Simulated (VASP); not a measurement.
# Interstitial O in SnO2 (Cassiterite), part 5 of 11

Wanted: what interstitial O costs in SnO2 (Cassiterite) and how the lattice relaxes round it. The start is a cell from a database of measured crystal structures.

VASP 6.6.1, plane waves and PAW; the level of theory is named at each step.

So far. Step 2 (Relaxing the host crystal): The run ended after 4 ionic steps, 0.036 eV below its first step, once forces and stress met EDIFFG = -0.02. Step 4 (The supercell without the defect): The perfect cell has a gap of 0.85 eV on this mesh, with its valence-band top at 3.840 eV, and charged states follow.

## Step 5: Relaxing the atoms

This step: PBEsol, spin-polarised, with small moments to start from; plane waves and PAW (O) (VASP 6.6.1).

System of this step: O2. The cell holds 2 atoms: 2 O. Its edges and angles: a = 11.000 Å, b = 11.500 Å, c = 14.000 Å, α = 90.0°, β = 90.0°, γ = 90.0°. Vacuum lies along a, b and c.

The reference for O is the O2 molecule, relaxed in a box at the cutoff of the large cell.

INCAR reads:

```
SYSTEM = O
PREC = Normal
ENCUT = 400
EDIFF = 1E-05
NELM = 120
ISMEAR = 0
SIGMA = 0.01
LREAL = Auto
ALGO = Fast
GGA = PS
NBANDS = 15
ISPIN = 2
MAGMOM = 1 1
LORBIT = 11
LWAVE = .FALSE.
LCHARG = .FALSE.
NCORE = 8
LASPH = .TRUE.
IBRION = 2
NSW = 20
ISIF = 2
EDIFFG = -0.03
POTIM = 0.4
MAXMIX = 40
ISYM = 0
```

POSCAR reads:

```
O
1.0
   11.0000000000      0.0000000000      0.0000000000
    0.0000000000     11.5000000000      0.0000000000
    0.0000000000      0.0000000000     14.0000000000
O
2
Direct
    0.5000000000      0.5000000000      0.4567857100
    0.5000000000      0.5000000000      0.5432142900
```

KPOINTS reads:

```
Automatic mesh
0
Gamma
1 1 1
0 0 0
```

The projector-augmented-wave data sets are O (PBE family, release 64).

Launch:

```console
> mpirun -np 8 vasp_gam
```

The program printed:

```text
[banner, memory and clock lines left out]
running    8 mpi-ranks, on    1 nodes
 distrk:  each k-point on    8 cores,    1 groups
 distr:  one band on    8 cores,    1 groups

 POSCAR found type information on POSCAR O
 POSCAR found :  1 types and       2 ions
 [... a notice as in an earlier step ...]

|                                                                             |
|               ----> ADVICE to this user running VASP <----                  |
|                                                                             |
|     You have a (more or less) 'small supercell' and for smaller cells       |
|     it is recommended to use the reciprocal-space projection scheme!        |
|     The real-space optimization is not efficient for small cells and it     |
|     is also less accurate ...                                               |
|     Therefore, set LREAL=.FALSE. in the INCAR file.                         |
|                                                                             |

 [... a notice as in an earlier step ...]

 LDA part: xc-table for (Slater+PW92), standard interpolation
 POSCAR, INCAR and KPOINTS ok, starting setup
 FFT: planning ... GRIDC
 FFT: planning ... GRID_SOFT
 FFT: planning ... GRID
 WAVECAR not read
 entering main loop
       N       E                     dE             d eps       ncg     rms          rms(c)
DAV:   1     0.135200423499E+03    0.13520E+03   -0.23873E+03    76   0.336E+02
DAV:   2     0.356628821777E+02   -0.99538E+02   -0.95670E+02   113   0.692E+01
DAV:   3    -0.789963185201E+01   -0.43563E+02   -0.42669E+02   112   0.720E+01
DAV:   4    -0.101600146056E+02   -0.22604E+01   -0.22564E+01    60   0.184E+01
DAV:   5    -0.102163770092E+02   -0.56362E-01   -0.56354E-01    96   0.258E+00    0.640E+00
RMM:   6    -0.987534832877E+01    0.34103E+00   -0.92899E-01    60   0.638E+00    0.309E+00
RMM:   7    -0.102410501096E+02   -0.36570E+00   -0.18582E-01    60   0.294E+00    0.157E+00
RMM:   8    -0.102467305123E+02   -0.56804E-02   -0.17444E-01    60   0.245E+00    0.388E-01
RMM:   9    -0.102594133697E+02   -0.12683E-01   -0.17841E-02    61   0.804E-01    0.234E-01
RMM:  10    -0.102610874433E+02   -0.16741E-02   -0.46188E-03    60   0.449E-01    0.942E-02
RMM:  11    -0.102613012911E+02   -0.21385E-03   -0.69861E-04    61   0.142E-01    0.323E-02
RMM:  12    -0.102613930223E+02   -0.91731E-04   -0.33762E-04    62   0.925E-02    0.210E-02
RMM:  13    -0.102615276322E+02   -0.13461E-03   -0.55812E-05    58   0.416E-02    0.631E-03
RMM:  14    -0.102615697689E+02   -0.42137E-04   -0.12164E-05    51   0.173E-02    0.386E-03
RMM:  15    -0.102616540882E+02   -0.84319E-04   -0.52519E-06    48   0.112E-02    0.251E-03
RMM:  16    -0.102617516973E+02   -0.97609E-04   -0.54668E-06    48   0.941E-03    0.218E-03
RMM:  17    -0.102617974492E+02   -0.45752E-04   -0.31326E-06    46   0.668E-03    0.155E-03
RMM:  18    -0.102618406715E+02   -0.43222E-04   -0.23873E-06    44   0.547E-03    0.106E-03
RMM:  19    -0.102618683770E+02   -0.27706E-04   -0.14981E-06    44   0.471E-03    0.582E-04
RMM:  20    -0.102618828702E+02   -0.14493E-04   -0.85185E-07    41   0.370E-03    0.557E-04
RMM:  21    -0.102619012979E+02   -0.18428E-04   -0.10275E-06    42   0.413E-03    0.402E-04
RMM:  22    -0.102619090220E+02   -0.77241E-05   -0.53226E-07    40   0.343E-03
   1 F= -.10261909E+02 E0= -.10261909E+02  d E =-.102619E+02  mag=     2.0000
 curvature:   0.00 expect dE= 0.000E+00 dE for cont linesearch  0.000E+00
 trial: gam= 0.00000 g(F)=  0.171E+00 g(S)=  0.000E+00 ort = 0.000E+00 (trialstep = 0.100E+01)
 search vector abs. value=  0.171E+00
 bond charge predicted
       N       E                     dE             d eps       ncg     rms          rms(c)
DAV:   1    -0.997225670872E+01    0.28964E+00   -0.40295E+01    88   0.412E+01    0.244E+00
RMM:   2    -0.993420177236E+01    0.38055E-01   -0.45276E-01    60   0.488E+00    0.898E-01
RMM:   3    -0.998921494803E+01   -0.55013E-01   -0.16057E-01    60   0.250E+00    0.588E-01
RMM:   4    -0.999024577936E+01   -0.10308E-02   -0.16114E-02    60   0.830E-01    0.198E-01
RMM:   5    -0.999321372099E+01   -0.29679E-02   -0.97685E-03    60   0.554E-01    0.980E-02
RMM:   6    -0.999456545655E+01   -0.13517E-02   -0.62668E-04    60   0.158E-01    0.485E-02
RMM:   7    -0.999541590712E+01   -0.85045E-03   -0.43954E-04    60   0.130E-01    0.138E-02
RMM:   8    -0.999560238890E+01   -0.18648E-03   -0.31385E-05    57   0.350E-02    0.725E-03
RMM:   9    -0.999569010119E+01   -0.87712E-04   -0.96767E-06    49   0.151E-02    0.383E-03
RMM:  10    -0.999575000497E+01   -0.59904E-04   -0.53085E-06    48   0.113E-02    0.178E-03
RMM:  11    -0.999578130137E+01   -0.31296E-04   -0.15608E-06    46   0.576E-03    0.127E-03
RMM:  12    -0.999579906380E+01   -0.17762E-04   -0.12415E-06    45   0.477E-03    0.629E-04
RMM:  13    -0.999581269458E+01   -0.13631E-04   -0.12023E-06    47   0.500E-03    0.110E-03
RMM:  14    -0.999581842544E+01   -0.57309E-05   -0.36041E-07    40   0.285E-03
   2 F= -.99958184E+01 E0= -.99958184E+01  d E =0.266091E+00  mag=     2.0000
[...]
3 F= -.10275338E+02 E0= -.10275338E+02  d E =-.134292E-01  mag=     2.0000
 curvature:  -0.11 expect dE=-0.984E-05 dE for cont linesearch -0.984E-05
 ZBRENT: interpolating
 opt :   0.1611  next Energy=   -10.275345 (dE=-0.134E-01)
 bond charge predicted
       N       E                     dE             d eps       ncg     rms          rms(c)
DAV:   1    -0.102753489214E+02   -0.12659E-04   -0.56365E-04    74   0.156E-01    0.930E-03
RMM:   2    -0.102753499619E+02   -0.10405E-05   -0.75457E-06    48   0.202E-02
   4 F= -.10275350E+02 E0= -.10275350E+02  d E =-.134409E-01  mag=     2.0000
 curvature:  -0.08 expect dE=-0.136E-06 dE for cont linesearch -0.136E-06
 trial: gam= 0.00000 g(F)=  0.168E-05 g(S)=  0.000E+00 ort =-0.537E-03 (trialstep = 0.832E+00)
 search vector abs. value=  0.168E-05
 reached required accuracy - stopping structural energy minimisation
```

Wall time 33 s (8 MPI ranks of Intel Xeon Platinum 8488C (Sapphire Rapids), shared host); peak memory 1.6 GiB; 4.2 min of CPU time.

From OUTCAR (step 5):

```text
   k-points           NKPTS =      1   k-points in BZ     NKDIM =      1   number of bands    NBANDS=     15

   ENCUT  =  400.0 eV  29.40 Ry    5.42 a.u.  17.94 18.75 22.83*2*pi/ulx,y,z

   NELECT =      12.0000    total number of electrons

 E-fermi :  -6.7862

 spin component 1
 k-point     1 :       0.0000    0.0000    0.0000
  band No.  band energies     occupation
    ...
      3     -13.4312      1.00000
      4     -13.3212      1.00000
      5     -13.3196      1.00000
      6      -6.8665      1.00000
      7      -6.8646      1.00000
      8      -0.2457      0.00000
      9       0.4630      0.00000
     10       0.5454      0.00000
     11       0.8806      0.00000
     12       0.9694      0.00000
    ...

 spin component 2
 k-point     1 :       0.0000    0.0000    0.0000
  band No.  band energies     occupation
      1     -31.3260      1.00000
      2     -18.6871      1.00000
      3     -12.4106      1.00000
      4     -11.4866      1.00000
      5     -11.4856      1.00000
      6      -4.6132      0.00000
      7      -4.6122      0.00000
      8      -0.1577      0.00000
      9       0.5837      0.00000
     10       0.5938      0.00000
    ...

  Total       -1.5779486     -1.5402677     -1.2067505      0.0000001     -0.0000010      0.0000009
  in kB       -1.4275288     -1.3934399     -1.0917156      0.0000001     -0.0000009      0.0000008
  external PRESSURE =      -1.3042281 kB  Pullay stress =       0.0000000 kB

 POSITION                                       TOTAL-FORCE (eV/Angst)
 -----------------------------------------------------------------------------------
      5.50000      5.75000      6.38574         0.000001      0.000000      0.004669
      5.50000      5.75000      7.61426        -0.000001     -0.000000     -0.004669
 -----------------------------------------------------------------------------------
    total drift:                               -0.000011      0.000011     -0.000059

  FREE ENERGIE OF THE ION-ELECTRON SYSTEM (eV)
  ---------------------------------------------------
  free  energy   TOTEN  =       -10.2753499619 eV

  energy  without entropy=      -10.2753499619  energy(sigma->0) =      -10.27534996

 magnetization (x)
# of ion       s       p       d       tot
------------------------------------------
    1        0.009   0.804   0.000   0.814
    2        0.009   0.804   0.000   0.814
--------------------------------------------------
tot          0.018   1.609   0.000   1.627

[... 2 parts as in an earlier step ...]

[... 6 further parts left out ...]
```

CONTCAR:

```
O
   1.00000000000000
    11.0000000000000000    0.0000000000000000    0.0000000000000000
     0.0000000000000000   11.5000000000000000    0.0000000000000000
     0.0000000000000000    0.0000000000000000   14.0000000000000000
  O
     2
Direct
     0.5000000095288609    0.4999999939835276    0.4561244342363691
     0.4999999904711391    0.5000000060164723    0.5438755657636309
```

Step by step:

| step | energy less that of the first step (eV) | largest force (eV/Å) |
| --- | --- | --- |
| 1 | 0.0000 | 1.4890 |
| 2 | 0.2661 | 5.1704 |
| 3 | -0.0134 | 0.0339 |
| 4 | -0.0134 | 0.0047 |

The relaxed structure:

```cif
data_structure
_symmetry_space_group_name_H-M 'P 1'
_symmetry_Int_Tables_number 1
_cell_length_a 11.0000
_cell_length_b 11.5000
_cell_length_c 14.0000
_cell_angle_alpha 90.000
_cell_angle_beta 90.000
_cell_angle_gamma 90.000
_cell_volume 1771.00
loop_
_atom_site_label
_atom_site_type_symbol
_atom_site_fract_x
_atom_site_fract_y
_atom_site_fract_z
_atom_site_occupancy
O1 O 0.50000 0.50000 0.45612 1
O2 O 0.50000 0.50000 0.54388 1
```

This step gave:

```yaml
electronic_cycles: 49
electrons: 12
free_energy_toten: -10.28 eV
moment_of_the_cell_from_the_last_line_of_the_log: 2 μB
gap_between_the_highest_filled_and_lowest_empty_level: 2.251 eV
```

Spin moment in the PAW sphere by atom:

| atom | spin moment in the PAW sphere (μB) |
| --- | --- |
| O1 | 0.814 |
| O2 | 0.814 |

The run ended after 4 ionic steps, 0.013 eV below its first step, once the forces on the free atoms met EDIFFG = -0.03.

Energy at zero smearing: -10.27535 eV.

## Step 6: Reference Sn

This step: PBEsol; plane waves and PAW (Sn) (VASP 6.6.1).

System of this step: Sn. It takes space group I4_1/amd (No. 141, tetragonal). Conventional cell: a = 5.820 Å, b = 5.820 Å, c = 3.178 Å, α = 90.00°, β = 90.00°, γ = 90.00°. Nearest to Sn lie 6 Sn at 3.02 to 3.18 Å.

Sn is not exchanged here; its energy serves the host's formation enthalpy.

INCAR reads:

```
SYSTEM = Sn
PREC = Normal
ENCUT = 400
EDIFF = 1E-05
NELM = 120
ISMEAR = 1
SIGMA = 0.1
LREAL = Auto
ALGO = Fast
GGA = PS
NBANDS = 10
LORBIT = 11
LWAVE = .FALSE.
LCHARG = .FALSE.
KPAR = 8
LASPH = .TRUE.
IBRION = 2
NSW = 25
ISIF = 3
EDIFFG = -0.02
POTIM = 0.4
```

POSCAR reads:

```
Sn
1.0
   -2.9100000000      2.9100000000      1.5888600000
    2.9100000000     -2.9100000000      1.5888600000
    2.9100000000      2.9100000000     -1.5888600000
Sn
2
Direct
    0.0000000000      0.0000000000      0.0000000000
    0.2500000000      0.7500000000      0.5000000000
```

KPOINTS reads:

```
Automatic mesh
0
Gamma
10 10 10
0 0 0
```

The projector-augmented-wave data sets are Sn (PBE family, release 64).

Launch:

```console
> mpirun -np 8 vasp_std
```

The program printed:

```text
[banner, memory and clock lines left out]
running    8 mpi-ranks, on    1 nodes
 distrk:  each k-point on    1 cores,    8 groups
 distr:  one band on    1 cores,    1 groups

 POSCAR found type information on POSCAR Sn
 POSCAR found :  1 types and       2 ions
 [... a notice as in an earlier step ...]

 [... a notice as in an earlier step ...]

 [... a notice as in an earlier step ...]

 LDA part: xc-table for (Slater+PW92), standard interpolation
 POSCAR, INCAR and KPOINTS ok, starting setup
 FFT: planning ... GRIDC
 FFT: planning ... GRID_SOFT
 FFT: planning ... GRID
 WAVECAR not read
 entering main loop
       N       E                     dE             d eps       ncg     rms          rms(c)
DAV:   1     0.930774938429E+01    0.93077E+01   -0.25454E+03  2040   0.488E+02
DAV:   2    -0.805636359249E+01   -0.17364E+02   -0.16927E+02  2884   0.686E+01
DAV:   3    -0.854322521034E+01   -0.48686E+00   -0.48333E+00  2546   0.114E+01
DAV:   4    -0.854527339745E+01   -0.20482E-02   -0.20478E-02  2562   0.836E-01
DAV:   5    -0.854527915994E+01   -0.57625E-05   -0.57623E-05  2446   0.446E-02    0.261E+00
RMM:   6    -0.850954613931E+01    0.35733E-01   -0.39490E-03  2040   0.448E-01    0.155E+00
RMM:   7    -0.848666483909E+01    0.22881E-01   -0.12939E-02  2040   0.827E-01    0.796E-02
RMM:   8    -0.848695206235E+01   -0.28722E-03   -0.16394E-03  2040   0.314E-01    0.167E-02
RMM:   9    -0.848695880271E+01   -0.67404E-05   -0.84698E-05  1995   0.788E-02
   1 F= -.84869588E+01 E0= -.84867534E+01  d E =-.848696E+01
 curvature:   0.00 expect dE= 0.000E+00 dE for cont linesearch  0.000E+00
 trial: gam= 0.00000 g(F)=  0.994E-49 g(S)=  0.116E-02 ort = 0.000E+00 (trialstep = 0.100E+01)
 search vector abs. value=  0.116E-02
 bond charge predicted
       N       E                     dE             d eps       ncg     rms          rms(c)
DAV:   1    -0.848828482444E+01   -0.13328E-02   -0.21704E-02  2450   0.604E-01    0.729E-02
RMM:   2    -0.848812659476E+01    0.15823E-03   -0.40813E-04  2040   0.118E-01    0.398E-02
RMM:   3    -0.848803527055E+01    0.91324E-04   -0.11825E-04  2040   0.564E-02    0.270E-03
RMM:   4    -0.848803602294E+01   -0.75239E-06   -0.71877E-06  1420   0.189E-02
   2 F= -.84880360E+01 E0= -.84878772E+01  d E =-.107722E-02
[...]
3 F= -.84898812E+01 E0= -.84901831E+01  d E =-.292239E-02
[...]
4 F= -.84898614E+01 E0= -.84901010E+01  d E =-.290262E-02
[...]
5 F= -.84899416E+01 E0= -.84902314E+01  d E =-.298279E-02
[...]
6 F= -.84898719E+01 E0= -.84901757E+01  d E =0.697011E-04
 trial-energy change:    0.000070  1 .order    0.000027   -0.000276    0.000330
 step:   0.5465(harm=  0.6957)  dis= 0.00000  next Energy=    -8.489989 (dE=-0.475E-04)
 bond charge predicted
       N       E                     dE             d eps       ncg     rms          rms(c)
DAV:   1    -0.849007287217E+01   -0.20185E-03   -0.35119E-03  2278   0.288E-01    0.371E-02
RMM:   2    -0.849002053501E+01    0.52337E-04   -0.36373E-05  1983   0.379E-02    0.208E-02
RMM:   3    -0.848999163791E+01    0.28897E-04   -0.33993E-05  2026   0.325E-02    0.252E-03
RMM:   4    -0.848999192858E+01   -0.29067E-06   -0.20437E-06  1091   0.985E-03
   7 F= -.84899919E+01 E0= -.84902896E+01  d E =-.503374E-04
 curvature:  -0.39 expect dE=-0.296E-05 dE for cont linesearch -0.220E-05
 trial: gam= 0.00000 g(F)=  0.116E-48 g(S)=  0.759E-05 ort =-0.344E-04 (trialstep = 0.133E+01)
 search vector abs. value=  0.759E-05
 reached required accuracy - stopping structural energy minimisation
```

Run time: 18 s. Hardware: 8 MPI ranks; peak memory 1.3 GiB.

From OUTCAR (step 6):

```text
   k-points           NKPTS =    102   k-points in BZ     NKDIM =    102   number of bands    NBANDS=     10

   ENCUT  =  400.0 eV  29.40 Ry    5.42 a.u.   7.19  7.19  7.19*2*pi/ulx,y,z

   NELECT =       8.0000    total number of electrons

 E-fermi :   5.2121

 k-point     1 :       0.0000    0.0000    0.0000
  band No.  band energies     occupation
      1      -6.0191      2.00000
      2       1.3646      2.00000
      3       3.1077      2.00000
      4       3.1077      2.00000
      5       8.0377      0.00000
      6      11.2767      0.00000
      7      11.2767      0.00000
      8      12.3751      0.00000
      9      12.4869      0.00000
    ...

  Total        0.0116394      0.0116394      0.0110645      0.0000000      0.0000000      0.0000000
  in kB        0.3457958      0.3457958      0.3287147      0.0000000      0.0000000      0.0000000
  external PRESSURE =       0.3401021 kB  Pullay stress =       0.0000000 kB

 POSITION                                       TOTAL-FORCE (eV/Angst)
 -----------------------------------------------------------------------------------
      0.00000     -0.00000      0.00000         0.000000     -0.000000      0.000000
      2.93296      0.00000      0.78365        -0.000000      0.000000     -0.000000
 -----------------------------------------------------------------------------------
    total drift:                               -0.000000      0.000000     -0.000000

  FREE ENERGIE OF THE ION-ELECTRON SYSTEM (eV)
  ---------------------------------------------------
  free  energy   TOTEN  =        -8.4899919286 eV

  energy  without entropy=       -8.4908850299  energy(sigma->0) =       -8.49028963

[... 2 parts as in an earlier step ...]

[... 14 further parts left out ...]
```

The steps of the relaxation:

| step | energy less that of the first step (eV) | largest force (eV/Å) | pressure (GPa) | volume (Å³) |
| --- | --- | --- | --- | --- |
| 1 | 0.0000 | 0.0000 | 0.05 | 53.82 |
| 2 | -0.0011 | 0.0000 | 0.02 | 53.88 |
| 3 | -0.0029 | 0.0000 | -0.14 | 54.04 |
| 4 | -0.0029 | 0.0000 | -0.10 | 54.00 |
| 5 | -0.0030 | 0.0000 | -0.16 | 54.02 |
| 6 | -0.0029 | 0.0000 | 0.18 | 53.77 |
| 7 | -0.0030 | 0.0000 | 0.03 | 53.93 |

| conventional cell, symmetrised | before | after | change |
| --- | --- | --- | --- |
| a (Å) | 5.820 | 5.866 | +0.8 % |
| b (Å) | 5.820 | 5.866 | +0.8 % |
| c (Å) | 3.178 | 3.135 | -1.4 % |
| volume (Å³/atom) | 26.91 | 26.96 | +0.2 % |

Final coordinates:

```
Sn
1.0
    -2.93296    2.93296    1.56730
     2.93296   -2.93296    1.56730
     2.93296    2.93296   -1.56730
Sn
2
Direct
  0.00000 0.00000 0.00000
  0.25000 0.75000 0.50000
```

Numbers from this step:

```yaml
electronic_cycles: 33
electrons: 8
free_energy_toten: -8.490 eV
energy_at_zero_smearing: -8.490 eV
fermi_energy: 5.212 eV
labelled_metallic_from_the_levels_on_this_mesh: yes
```

The run ended after 7 ionic steps, 0.003 eV below its first step, once forces and stress met EDIFFG = -0.02.

Energy at zero smearing: -8.49029 eV.

(Continued in part 6 of 11.)

[Lines on the potential files, build, host, timing and source positions are cut from VASP's logs without a mark.]

[Logs are printed without paths, hosts, clocks, repeated set-up lines and the standing remarks that a program may print on its own settings, such as how far it seeks lower states.]

[Hosts, paths, dates, database ids (printed as entryN), source tags and the programs' standing remarks are cut or masked in the printed files.]

[In band tables of VASP the shares of atoms and orbitals are scaled to a sum of 1 inside the atoms' spheres.]

[Runs that stopped without an error message from VASP are left out.]
